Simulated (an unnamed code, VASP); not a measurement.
# H2PdO2 in two plane-wave programs, part 2 of 2

Wanted: the spread between two codes on one cell, functional and k mesh. Of the first pair: The structure shown is the start of the unnamed-code relaxation below; VASP solves that cell, so the two are compared at the walk's first step.

VASP 6.6.1 and the unnamed code.

So far: Starting point; the unnamed code: relaxation, PBE; VASP: single point, PBE, start cell, pair 1.

### Step 4. Differences

Known differences besides the potentials themselves: the unnamed code cuts the interaction across the vacuum, VASP repeats the sheet with a dipole correction (LDIPOL); the data sets hold 32 valence electrons in the unnamed code (on its default PAW (the set named soft_2) files) and 24 in VASP; the cutoff is 420 eV in the unnamed code and 520 eV in VASP. Total energies have different zeros and are not compared.

Forces (eV/Å; atoms numbered as in POSCAR):

| atom | unnamed code x, y, z | VASP x, y, z |
| --- | --- | --- |
| Pd1 | 0.000, 0.000, 0.000 | 0.000, 0.000, 0.000 |
| O2 | 0.000, 0.000, 4.247 | 0.000, 0.000, 4.174 |
| O3 | 0.000, 0.000, -4.247 | 0.000, 0.000, -4.174 |
| H4 | 0.000, 0.000, -3.884 | 0.000, 0.000, -3.808 |
| H5 | 0.000, 0.000, 3.884 | 0.000, 0.000, 3.808 |

The forces differ by 38 meV/Å r.m.s., which is 1.9 % of the r.m.s. force of 2.063 eV/Å (both taken over all components). Where the cell holds vacuum, a pressure given here is an average over it and none of the material.

### Step 5. The unnamed code: relaxation, PBE

This run makes the geometry at which the two programs are then compared.

The structure compared here is the end of the unnamed-code relaxation.

This is the run of step 2 again, met here at its other cell.

### Step 6. VASP: single point, PBE, relaxed cell, pair 2

The same cell, functional, mesh and smearing now go to VASP, with its own data sets.

Input file INCAR:

```
SYSTEM = H2PdO2
PREC = Accurate
ENCUT = 520
EDIFF = 1E-06
NELM = 120
ISMEAR = -1
SIGMA = 0.05
LREAL = .FALSE.
ALGO = Normal
GGA = PE
NBANDS = 18
LASPH = .TRUE.
LORBIT = 11
LWAVE = .FALSE.
LCHARG = .FALSE.
ISIF = 2
LDIPOL = .TRUE.
IDIPOL = 3
DIPOL = 0.5 0.5 0.31
LVHAR = .TRUE.
GGA_COMPAT = .FALSE.
NELMDL = -8
KPAR = 2
```

Input file POSCAR:

```
H2PdO2
1.0
    3.5622570567     -0.0000000032      0.0000000000
   -1.7811285256      3.0850051075      0.0000000000
    0.0000000000      0.0000000000     32.5138306931
Pd O H
1 2 2
Direct
    0.3333333333      0.6666666667      0.3103215458
    1.0000000000      0.0000000000      0.3374153488
    0.6666666666      0.3333333334      0.2832277428
    1.0000000000      0.0000000000      0.3674498222
    0.6666666666      0.3333333334      0.2531932693
```

Input file KPOINTS:

```
Automatic mesh
0
Gamma
9 9 1
0 0 0
```

The projector-augmented-wave data sets are Pd, O and H (PBE family, release 64).

On the command line:

```console
> mpirun -np 2 vasp_std
```

Numbers of over 12 decimals in the logs are rounded to 6 here.

The log of the run:

```text
[... set-up lines as in an earlier step ...]
 entering main loop
       N       E                     dE             d eps       ncg     rms          rms(c)
DAV:   1     0.187161093022E+03    0.18716E+03   -0.85217E+03   496   0.944E+02
DAV:   2     0.270494980105E+01   -0.18446E+03   -0.17651E+03   650   0.201E+02
DAV:   3    -0.270547223828E+02   -0.29760E+02   -0.29071E+02   512   0.976E+01
DAV:   4    -0.278350208779E+02   -0.78030E+00   -0.77739E+00   596   0.181E+01
[...]
DAV:  25    -0.243661220233E+02   -0.15123E-05   -0.10094E-07   414   0.132E-03    0.173E-04
DAV:  26    -0.243661231236E+02   -0.11003E-05   -0.53228E-08   366   0.557E-04    0.855E-05
DAV:  27    -0.243661232968E+02   -0.17316E-06   -0.48389E-09   414   0.235E-04
   1 F= -.24366123E+02 E0= -.24356214E+02  d E =-.198191E-01
```

Hardware: 2 MPI ranks of Intel Xeon Platinum 8488C (Sapphire Rapids), shared host.

From OUTCAR (step 6):

```text
  Total       -0.1198958     -0.1198958      0.1518335      0.0000000     -0.0000000      0.0000000
  in kB       -0.5376075     -0.5376075      0.6808148      0.0000000     -0.0000000      0.0000000
  external PRESSURE =      -0.1314668 kB  Pullay stress =       0.0000000 kB

 POSITION                                       TOTAL-FORCE (eV/Angst)
 -----------------------------------------------------------------------------------
      0.00000      2.05667     10.08974        -0.000000      0.000000     -0.000000
      0.00000      0.00000     10.97067        -0.000000      0.000000     -0.117285
      1.78113      1.02834      9.20882         0.000000     -0.000000      0.117285
      0.00000      0.00000     11.94720         0.000000     -0.000000      0.119748
      1.78113      1.02834      8.23228        -0.000000      0.000000     -0.119748
 -----------------------------------------------------------------------------------
    total drift:                                0.000001     -0.000000     -0.000046

  FREE ENERGIE OF THE ION-ELECTRON SYSTEM (eV)
  ---------------------------------------------------
  free  energy   TOTEN  =       -24.3661232968 eV

  energy  without entropy=      -24.3463041749  energy(sigma->0) =      -24.35621374

[... 1 part as in an earlier step ...]

[... 2 further parts left out ...]
[key lines of the parts left out:]
E-fermi :  -1.6655
```

### Step 7. Comparison

What differs besides the data sets and the points named for the pairs above, as far as they apply: the data sets hold 32 valence electrons in the unnamed code (on its default PAW (the set named soft_2) files) and 24 in VASP. Total energies have different zeros and are not compared.

Forces (eV/Å; atoms numbered as in POSCAR):

| atom | unnamed code x, y, z | VASP x, y, z |
| --- | --- | --- |
| Pd1 | 0.000, 0.000, 0.000 | 0.000, 0.000, 0.000 |
| O2 | 0.000, 0.000, 0.002 | 0.000, 0.000, -0.117 |
| O3 | 0.000, 0.000, -0.002 | 0.000, 0.000, 0.117 |
| H4 | 0.000, 0.000, -0.001 | 0.000, 0.000, 0.120 |
| H5 | 0.000, 0.000, 0.001 | 0.000, 0.000, -0.120 |

The forces differ by 62 meV/Å r.m.s., where the r.m.s. force is 0.001 eV/Å in the unnamed code and 0.061 eV/Å in VASP: the atoms lie near their places of rest in the unnamed code, so a percentage would say little (all taken over all components). Where the cell holds vacuum, a pressure given here is an average over it and none of the material.

### Step 8. What the set-up changes

Further runs change the set-up of one program: the unnamed code's method, potentials or start, or VASP's data sets, cutoff or form of LDA. The table gives that difference for each run.

| run | r.m.s. force difference (meV/Å) |
| --- | --- |
| as above | 62 |
| VASP with the data sets Pd_sv_GW, O and H | 60 |

### Step 9. What came out

| Quantity | Value |
| --- | --- |
| r.m.s. force difference (single point, PBE, start cell, pair 1) | 1.9 % of the r.m.s. force |
| r.m.s. force difference (single point, PBE, relaxed cell, pair 2) | 62 meV/Å |

What this shows: The r.m.s. force difference is 62 meV/Å (single point, PBE, relaxed cell, pair 2), beyond the 12 meV/Å picked in this series as the mark of a large difference. The data sets hold unlike numbers of valence electrons (32 in the unnamed code and 24 in VASP), so part of the differences may come from the potentials. For single point, PBE, relaxed cell, pair 2, no further run moves any of the tabulated differences by more than a quarter of its size. 4 further pairs of this series are not shown here. Such differences can come from data sets, numerical settings and the points named under the comparisons, not from the functional's error against experiment.

[Lines on the potential files, build, host, timing and source positions are cut from VASP's logs without a mark.]

[Logs are printed without paths, hosts, clocks, repeated set-up lines and the standing remarks that a program may print on its own settings, such as how far it seeks lower states.]

[Hosts, paths, dates, database ids (printed as entryN), source tags and the programs' standing remarks are cut or masked in the printed files.]

[VASP runs that did not converge can be left out without a line of their own.]
